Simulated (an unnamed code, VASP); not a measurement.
**Cross-check of SnCl4 between VASP and the unnamed code**

Aim: how closely do two programs agree when they are given the same cell, functional and k mesh? The cell is taken from a series of runs on this material, whose earlier steps may have relaxed, scaled, displaced or heated it; both programs get it as it stands.

Calculated with the unnamed code; plane waves, with VASP 6.6.1 beside it; PBE.

## (1) Set-up

The cell holds 5 atoms: 1 Sn and 4 Cl. Its edges and angles: a = 5.183 Å, b = 7.330 Å, c = 19.660 Å, α = 90.0°, β = 90.0°, γ = 45.0°. Vacuum lies along c.

As a file:

```cif
data_structure
_symmetry_space_group_name_H-M 'P 1'
_symmetry_Int_Tables_number 1
_cell_length_a 5.1834
_cell_length_b 7.3304
_cell_length_c 19.6600
_cell_angle_alpha 90.000
_cell_angle_beta 90.000
_cell_angle_gamma 45.000
_cell_volume 528.21
loop_
_atom_site_label
_atom_site_type_symbol
_atom_site_fract_x
_atom_site_fract_y
_atom_site_fract_z
_atom_site_occupancy
Sn1 Sn 0.00000 0.00000 0.50000 1
Cl2 Cl 0.50000 0.50000 0.50000 1
Cl3 Cl 0.50000 0.00000 0.50000 1
Cl4 Cl 0.00000 0.00000 0.61847 1
Cl5 Cl 0.00000 0.00000 0.38153 1
```

## (2) the unnamed code: single point, PBE

The unnamed code runs on its default PAW (the set named soft_2) files.

A single point takes one fixed geometry, so differences don't come from the geometry; what else differs is listed under the comparison.

input.yaml reads:

```yaml
crystal:
  lattice:
    - [5.1833612505, 0.0, 0.0]
    - [5.1833612505, 5.1833612505, 0.0]
    - [0.0, 0.0, 19.66]
  atoms:
    - { symbol: Sn, position: [0.0, 0.0, 0.5] }
    - { symbol: Cl, position: [0.5, 0.5, 0.5] }
    - { symbol: Cl, position: [0.5, 0.0, 0.5] }
    - { symbol: Cl, position: [0.0, 0.0, 0.6184668814] }
    - { symbol: Cl, position: [0.0, 0.0, 0.3815331186] }
kpoints:
  mp_grid: { grid: [7, 7, 1] }
  band_path:
    path: [[0.5, 0.0, 0.0], [0.0, 0.0, 0.0], [0.5, 0.5, 0.0], [0.5, 0.0, 0.0]]
    npoints: 20
scf:
  occupations: { method: fermi_dirac, width: 0.05 }
  n_extra_bands: 9
hamiltonian:
  xc: pbe
  pseudopotentials: { kind: paw }
output:
  forces: true
  stress: true
  populations: true
  write_bands: true
  write_density: true
  write_potential: true
  elf: true
  volumetric_format: npy
```

Run with:

```bash
$ dft run input.yaml --threads 4 --pin off --max-ram 8192MiB --backend cpu --events-out ev --progress --plain --runs-dir out
```

Numbers of over 12 decimals in the logs are rounded to 6 here.

Log:

```text
scf.n_extra_bands = 9 over 21 filled bands (N_el = 42.0): the run solves 30 bands
Engine: dft, x86_64-unknown-linux-gnu
Pseudopotentials: kind: paw
Pseudopotential: Sn, paw, valence charge 14, recommended cutoff 420 eV (normal), Sn.paw
Pseudopotential: Cl, paw, valence charge 7, recommended cutoff 420 eV (normal), Cl.paw
Functional definition: PBE
  parameter kappa = 0.804
  parameter beta = 0.066725
  exchange = pbe_x(kappa = kappa, mu = beta*pi^2/3)
  correlation = pbe_c(beta = beta)
Crystal: 5 atoms, lattice volume = 528.210 Å³
Basis set: ecut = 420 eV, 10361 PW (Γ), exchange–correlation on 72×100×270 points (8 copies of the dense FFT grid, shifted against one another)
Bands: 30, of which v1, the nominal top of the filled ones, is band 21 counted from 1 (20 counted from 0)
Symmetry: 16 space group operations
Space group: P4/mmm (ITA 123), of the structure as read, at distance tolerance 8.1e-5 Å
k-points: 10 of 49
Non-local potential: Sn, projectors of the file, l = 0: 2, l = 1: 2, l = 2: 2, l = 3: 2
Non-local potential: Cl, projectors of the file, l = 0: 2, l = 1: 2, l = 2: 2
PAW form: soft (Blöchl's): semilocal exchange-correlation on the pseudo side does not see the compensation charge
PAW one-centre angular grid: Sn, 590 points (default); XC on 64 Gauss nodes
PAW one-centre angular grid: Cl, 110 points (default); XC on 64 Gauss nodes
Initial density: superposition of atomic densities (neutral atoms: chi_scale 0, normalization atom), corrected by the library's trained network
Initial wavefunctions: pseudopotential atomic-orbital guess
Functional: x = pbe(κ = 0.804, μ = 0.219515), c = pbe(β = 0.066725)
SCF iter   1: F=—  HF=-10346.008846 eV  |F-HF|=—  |Δ(HF+E_count)|=         —  Δρ=1.20e-3  dr2=1.98e-2  ethr=1.77e-3  ⟨swp⟩=8.3  Hψ=1812  notcnv=0  defer=7
preconditioner: auto → Resta (q_TF=auto, 1.789 Å⁻¹)  ε∞=1.6  [insulator: Δε(μ)=1.332 eV  Ē_g=12.012 eV  σ=0.050 eV  W_gap=1.00  n_scr=58 (ndim 8)  ℏωp=9.1 eV  f_vac=0.700  D(μ)=0.00/eV (n_scr^D=0)  ε∞_Penn≈1.6  vacuum switching on, ρ_ref=1.0e-2 e/Å³]
SCF iter   2: F=—  HF=-10346.007046 eV  |F-HF|=—  |Δ(HF+E_count)|=   1.80e-3  Δρ=6.60e-4  dr2=4.38e-3  ethr=4.71e-5  ⟨swp⟩=2.3  Hψ=618  notcnv=0  defer=35
SCF iter   3: F=—  HF=-10346.006667 eV  |F-HF|=—  |Δ(HF+E_count)|=   3.79e-4  Δρ=2.35e-4  dr2=4.21e-4  ethr=1.04e-5  ⟨swp⟩=2.0  Hψ=399  notcnv=0  defer=35
SCF iter   4: F=—  HF=-10346.007498 eV  |F-HF|=—  |Δ(HF+E_count)|=   8.31e-4  Δρ=5.57e-5  dr2=1.64e-5  ethr=1.00e-6  ⟨swp⟩=3.6  Hψ=537  notcnv=0  defer=35
SCF iter   5: F=—  HF=-10346.007553 eV  |F-HF|=—  |Δ(HF+E_count)|=   5.46e-5  Δρ=1.35e-5  dr2=9.84e-7  ethr=3.90e-8  ⟨swp⟩=2.0  Hψ=542  notcnv=0  defer=35
iter 6 met the thresholds in force, and the SCF goes on: an eigenvalue changes by 12.83 meV, over its tolerance of 10.00 meV (output.eigenvalues, Limitations)
SCF iter   6: F=-10346.007554 eV  HF=-10346.007554 eV  |F-HF|=1.97e-9  |Δ(HF+E_count)|=   1.68e-6  Δρ=3.79e-6  dr2=5.16e-8  ethr=2.38e-10  ⟨swp⟩=21.4  Hψ=3050  notcnv=0
iter 7 met the thresholds in force, and the SCF goes on: an eigenvalue changes by 12.14 meV, over its tolerance of 10.00 meV (output.eigenvalues, Limitations)
SCF iter   7: F=-10346.007554 eV  HF=-10346.007554 eV  |F-HF|=7.51e-9  |Δ(HF+E_count)|=   1.08e-8  Δρ=1.35e-6  dr2=8.68e-9  ethr=1.23e-10  ⟨swp⟩=9.2  Hψ=2018  notcnv=0
Mixer restart at iter 7: flushing history
SCF iter   8: F=-10346.007554 eV  HF=-10346.007554 eV  |F-HF|=8.66e-9  |Δ(HF+E_count)|=   1.43e-8  Δρ=9.93e-7  dr2=8.26e-9  ethr=2.07e-11  ⟨swp⟩=11.4  Hψ=2135  notcnv=0
SCF 1 converged in 8 iterations: F = -10346.007554 eV  dr2 = 8.26e-9
  greatest PAW one-centre occupation: 0.993 electrons in one spin orbital (limit 2), on the Sn atom at site 0 (counted from 0), in its partial waves of l = 2
NSCF: frozen V_eff on 61 k-points
WARN: The output density's exchange-correlation potential varies sharply where the density is thin. Do not read a vacuum level from v_tot or v_xc, or from such a field of the output density. On a cell that repeats whose density bears no net charge and no dipole along the vacuum's axis use v_es (v_loc + v_h of the components); under efield.dipole_correction with no amplitude use v_es + v_field, which holds any externa [...]
SCF converged after 8 iterations
an eigenvalue changed by more than its tolerance at an iteration that met the thresholds in force, so the SCF went on 2 times, its first undamped step at iteration 7: the last check found none over its tolerance
Free energy (F): -10346.007554 eV
Harris-Foulkes:  -10346.007554 eV  (|F-HF|=8.66e-9)
Internal energy: -10346.007554 eV  (E = F + TS)
E sigma→0 (E₀):  -10346.007554 eV
Entropy (-TS):   -0.000001 eV (-0.000 meV/atom)
Fermi energy:    -4.620260 eV
--- Per-component energies (eV) ---
  E_band       = -582.146207
  E_kinetic    = 827.565760
  E_local      = -14006.451891  (includes V_loc(G=0)·N_el)
  E_nonlocal   = 83.803833
  E_hartree    = 6722.069001
  E_xc         = -806.063655
  E_vxc        = -578.047186  (∫ρ·V_xc dr)
  E_paw        = -6780.122349  (= ΣΔE_a)
  E_vpaw       = -353.157491  (= ΣTr[D̂ρ^β])
  E_aug_tail   = 0.000364  (compensation charges beyond the density's cutoff)
  E_ewald      = 3613.191382
  E_smearing   = -0.000001  (= −TS)
  E_closure    = -0.000000  (closes the sum)
  Σ components = -10346.007554   (vs F -10346.007554, Δ=0.00e0)
--- Forces (eV/Å), atoms counted from 1 ---
  atom   1  Sn     0.00000000     0.00000000     0.00000000
  atom   2  Cl     0.00000000     0.00000000     0.00000000
  atom   3  Cl     0.00000000     0.00000000     0.00000000
  atom   4  Cl     0.00000000     0.00000000    -0.00652506
  atom   5  Cl     0.00000000     0.00000000     0.00652506
  max |Σ_I F_I| component: 2.92e-29 eV/Å
--- Stress (GPa, compression-positive) ---
       -0.018434       0.000000       0.000000
        0.000000      -0.018434       0.000000
        0.000000       0.000000      -0.009275
  P = ⅓ Tr σ = -0.0154 GPa (-0.154 kbar)
--- Band table (eV; the first three rows and the last of 10) ---
  k-point 0: bands = [... 17 lower, -5.9920, -5.9920, -5.8627, -5.8627, -4.0512, 1.4638, 1.8271, 2.4549, ... 5 higher]
  k-point 1: bands = [... 17 lower, -6.0380, -5.9055, -5.8613, -5.7434, -3.9208, 1.6231, 1.8937, 2.4919, ... 5 higher]
  k-point 2: bands = [... 17 lower, -6.0536, -5.9774, -5.8579, -5.4865, -3.5001, 1.0894, 2.0803, 2.0808, ... 5 higher]
  k-point 9: bands = [... 17 lower, -6.2772, -5.4310, -5.3462, -5.3416, -1.9209, -0.9710, -0.4234, 1.9540, ... 5 higher]
--- Löwdin populations: 5 sites ---
  site symbol       q [e]
     0     Sn     12.7657
     1     Cl      7.3098
     2     Cl      7.3098
     3     Cl      7.2028
     4     Cl      7.2028
  spilling = 0.004975 (of n_electrons = 42.000000)
```

Wall time 7.1 s (4 threads of Intel Xeon Platinum 8488C (Sapphire Rapids), shared host); peak memory 1.1 GiB.

The column dr2 measures how far the density is from self-consistency, as an energy; F and HF (Harris–Foulkes) agree once it is small.

## (3) VASP: single point, PBE

The same cell, functional, mesh and smearing now go to VASP, with its own data sets.

Lines of VASP's logs that name or quote its potential files are left out.

INCAR reads:

```
SYSTEM = SnCl4
PREC = Accurate
ENCUT = 500
EDIFF = 1E-06
NELM = 120
ISMEAR = -1
SIGMA = 0.05
LREAL = .FALSE.
ALGO = Normal
GGA = PE
NBANDS = 27
LORBIT = 11
LWAVE = .FALSE.
LCHARG = .FALSE.
ISIF = 2
LASPH = .TRUE.
GGA_COMPAT = .FALSE.
EFERMI = MIDGAP
KPAR = 2
```

POSCAR reads:

```
SnCl4
1.0
    5.1833612505      0.0000000000      0.0000000000
    5.1833612505      5.1833612505      0.0000000000
    0.0000000000      0.0000000000     19.6600000000
Sn Cl
1 4
Direct
    0.0000000000      0.0000000000      0.5000000000
    0.5000000000      0.5000000000      0.5000000000
    0.5000000000      0.0000000000      0.5000000000
    0.0000000000      0.0000000000      0.6184668814
    0.0000000000      0.0000000000      0.3815331186
```

KPOINTS reads:

```
Automatic mesh
0
Gamma
7 7 1
0 0 0
```

PAW data sets: Sn_d and Cl (PBE family, release 64).

Run with:

```bash
$ mpirun -np 2 vasp_std
```

Log:

```text
[banner, memory and clock lines left out]
running    2 mpi-ranks, on    1 nodes
 distrk:  each k-point on    1 cores,    2 groups
 distr:  one band on    1 cores,    1 groups

 POSCAR found type information on POSCAR SnCl
 POSCAR found :  2 types and       5 ions
 LDA part: xc-table for (Slater+PW92), standard interpolation
 POSCAR, INCAR and KPOINTS ok, starting setup
 FFT: planning ... GRIDC
 FFT: planning ... GRID_SOFT
 FFT: planning ... GRID
 WAVECAR not read
 entering main loop
       N       E                     dE             d eps       ncg     rms          rms(c)
DAV:   1     0.377438760611E+03    0.37744E+03   -0.15815E+04   620   0.115E+03
DAV:   2     0.532608007269E+02   -0.32418E+03   -0.31586E+03   755   0.242E+02
DAV:   3    -0.138064693127E+02   -0.67067E+02   -0.66809E+02   631   0.123E+02
DAV:   4    -0.161406591879E+02   -0.23342E+01   -0.23240E+01   666   0.309E+01
DAV:   5    -0.162122416913E+02   -0.71583E-01   -0.71435E-01   765   0.530E+00    0.849E+00
DAV:   6    -0.151131988303E+02    0.10990E+01   -0.16722E+00   753   0.156E+01    0.625E+00
DAV:   7    -0.149883193513E+02    0.12488E+00   -0.77123E-01   773   0.679E+00    0.164E+00
DAV:   8    -0.149773897114E+02    0.10930E-01   -0.11642E-01   726   0.316E+00    0.608E-01
DAV:   9    -0.149772359377E+02    0.15377E-03   -0.73404E-03   701   0.659E-01    0.152E-01
DAV:  10    -0.149775178605E+02   -0.28192E-03   -0.71209E-04   706   0.181E-01    0.825E-02
DAV:  11    -0.149777964346E+02   -0.27857E-03   -0.10546E-04   650   0.711E-02    0.264E-02
DAV:  12    -0.149779261307E+02   -0.12970E-03   -0.20668E-05   689   0.255E-02    0.143E-02
DAV:  13    -0.149780474163E+02   -0.12129E-03   -0.16754E-05   673   0.184E-02    0.712E-03
DAV:  14    -0.149781194344E+02   -0.72018E-04   -0.53889E-06   601   0.118E-02    0.701E-03
DAV:  15    -0.149782021485E+02   -0.82714E-04   -0.49029E-06   571   0.979E-03    0.502E-03
DAV:  16    -0.149782365541E+02   -0.34406E-04   -0.32740E-06   595   0.568E-03    0.241E-03
DAV:  17    -0.149782504885E+02   -0.13934E-04   -0.62947E-07   523   0.435E-03    0.881E-04
DAV:  18    -0.149782654934E+02   -0.15005E-04   -0.44610E-07   505   0.325E-03    0.916E-04
DAV:  19    -0.149782718464E+02   -0.63530E-05   -0.14622E-07   486   0.147E-03    0.479E-04
DAV:  20    -0.149782797695E+02   -0.79230E-05   -0.32680E-07   472   0.186E-03    0.741E-04
DAV:  21    -0.149782810382E+02   -0.12688E-05   -0.42246E-08   507   0.910E-04    0.324E-04
DAV:  22    -0.149782814752E+02   -0.43697E-06   -0.18461E-08   442   0.607E-04
   1 F= -.14978281E+02 E0= -.14978281E+02  d E =-.725876E-06
```

OUTCAR, selected parts (step 3):

```text
ion  position               nearest neighbor table
   1  0.000  0.000  0.500-   4 2.33   5 2.33   3 2.59   2 2.59   2 2.59   3 2.59
   2  0.500  0.500  0.500-   1 2.59   1 2.59
   3  0.500  0.000  0.500-   1 2.59   1 2.59
   4  0.000  0.000  0.618-   1 2.33
   5  0.000  0.000  0.382-   1 2.33

  LATTYP: Found a simple tetragonal cell.
 ALAT       =     5.1833612505
 C/A-ratio  =     3.7929056166

 Subroutine GETGRP returns: Found 16 space group operations
 (whereof 16 operations were pure point group operations)

The static configuration has the point symmetry D_4h.

 Found     10 irreducible k-points:

   k-points           NKPTS =     10   k-points in BZ     NKDIM =     10   number of bands    NBANDS=     27

   dimension x,y,z NGX =    40 NGY =   54 NGZ =  144
   dimension x,y,z NGXF=    80 NGYF=  108 NGZF=  288

   ENCUT  =  500.0 eV  36.75 Ry    6.06 a.u.   9.45 13.36 35.84*2*pi/ulx,y,z

   NELECT =      42.0000    total number of electrons

 k-points in reciprocal lattice and weights: Automatic mesh
   0.00000000  0.00000000  0.00000000       0.020
   0.14285714  0.00000000  0.00000000       0.082
   0.28571429  0.00000000  0.00000000       0.082
   0.42857143  0.00000000  0.00000000       0.082
   0.00000000  0.14285714  0.00000000       0.082
   0.28571429  0.14285714  0.00000000       0.163
   0.42857143  0.14285714  0.00000000       0.163
   0.00000000  0.28571429  0.00000000       0.082
   0.42857143  0.28571429  0.00000000       0.163
   0.00000000  0.42857143  0.00000000       0.082

 average (electrostatic) potential at core
       1-112.2843       2 -99.4041       3 -99.4042       4 -99.5064       5 -99.5064

 E-fermi :  -4.9812

 k-point     1 :       0.0000    0.0000    0.0000
  band No.  band energies     occupation
    ...
     17      -6.3761      2.00000
     18      -6.3616      2.00000
     19      -6.3616      2.00000
     20      -6.2331      2.00000
     21      -6.2331      2.00000
     22      -4.4012      0.00002
     23       1.0977      0.00000
     24       1.4626      0.00000
     25       2.0855      0.00000
     26       2.9045      0.00000
    ...

 k-point     2 :       0.1429    0.0000    0.0000
  band No.  band energies     occupation
    ...
     17      -6.2916      2.00000
     18      -6.2885      2.00000
     19      -6.2530      2.00000
     20      -6.1471      2.00000
     21      -6.0882      2.00000
     22      -4.1564      0.00000
     23       1.4112      0.00000
     24       1.5860      0.00000
     25       1.9799      0.00000
     26       1.9969      0.00000
    ...

 k-point     3 :       0.2857    0.0000    0.0000
  band No.  band energies     occupation
    ...
     17      -6.4308      2.00000
     18      -6.3964      2.00000
     19      -6.0417      2.00000
     20      -5.8722      2.00000
     21      -5.8398      2.00000
     22      -3.4490      0.00000
     23       0.1325      0.00000
     24       0.7572      0.00000
     25       1.7336      0.00000
     26       2.2304      0.00000
    ...

  Total       -0.1367505     -0.1367505     -0.2332819      0.0000000      0.0000000     -0.0000000
  in kB       -0.4147945     -0.4147945     -0.7075956      0.0000000      0.0000000     -0.0000000
  external PRESSURE =      -0.5123949 kB  Pullay stress =       0.0000000 kB

  energy-cutoff  :      500.00
  volume of cell :      528.21
      direct lattice vectors                 reciprocal lattice vectors
     5.183361250  0.000000000  0.000000000     0.192925006 -0.192925006  0.000000000
     5.183361250  5.183361250  0.000000000     0.000000000  0.192925006  0.000000000
     0.000000000  0.000000000 19.660000000     0.000000000  0.000000000  0.050864700

 POSITION                                       TOTAL-FORCE (eV/Angst)
 -----------------------------------------------------------------------------------
      0.00000      0.00000      9.83000         0.000000      0.000000      0.000000
      5.18336      2.59168      9.83000        -0.000000      0.000000      0.000000
      2.59168      0.00000      9.83000         0.000000      0.000000      0.000000
      0.00000      0.00000     12.15906         0.000000      0.000000     -0.035279
      0.00000      0.00000      7.50094         0.000000     -0.000000      0.035279
 -----------------------------------------------------------------------------------
    total drift:                                0.000000      0.000000     -0.000000

  FREE ENERGIE OF THE ION-ELECTRON SYSTEM (eV)
  ---------------------------------------------------
  free  energy   TOTEN  =       -14.9782814752 eV

  energy  without entropy=      -14.9782807493  energy(sigma->0) =      -14.97828111

 total charge
# of ion       s       p       d       tot
------------------------------------------
    1        0.998   0.900  10.146  12.043
    2        1.599   3.526   0.000   5.125
    3        1.599   3.526   0.000   5.125
    4        1.613   3.466   0.000   5.079
    5        1.613   3.466   0.000   5.079
--------------------------------------------------
tot          7.421  14.884  10.146  32.451

[... 3 further parts left out ...]
```

## (4) Side by side

Known differences besides the potentials themselves: the cutoff is 420 eV in the unnamed code and 500 eV in VASP. Total energies have different zeros and are not compared.

Both answers:

```
              quantity  unnamed  VASP  difference
        pressure (GPa)   -0.02  -0.05       +0.04
gap on the k mesh (eV)   1.290  1.312      -0.022
```

The largest component of a force difference here is 29 meV/Å. A gap on the mesh is an upper bound, since the band edges may lie between its points. Where the cell holds vacuum, a pressure given here is an average over it and none of the material.

## (5) What came out

```
difference in gap on the k mesh (single point, PBE) : -0.022 eV
r.m.s. force difference (single point, PBE)         : 10 meV/Å
```

In words: The r.m.s. force difference is 10 meV/Å (single point, PBE), within the 12 meV/Å picked in this series as the mark of a large difference. How closely two codes agree says nothing of how well the functional describes the real material.

[Lines on the potential files, build, host, timing and source positions are cut from VASP's logs without a mark.]

[Logs are printed without paths, hosts, clocks, repeated set-up lines and the standing remarks that a program may print on its own settings, such as how far it seeks lower states.]

[Hosts, paths, dates, database ids (printed as entryN), source tags and the programs' standing remarks are cut or masked in the printed files.]

[VASP runs that did not converge can be left out without a line of their own.]
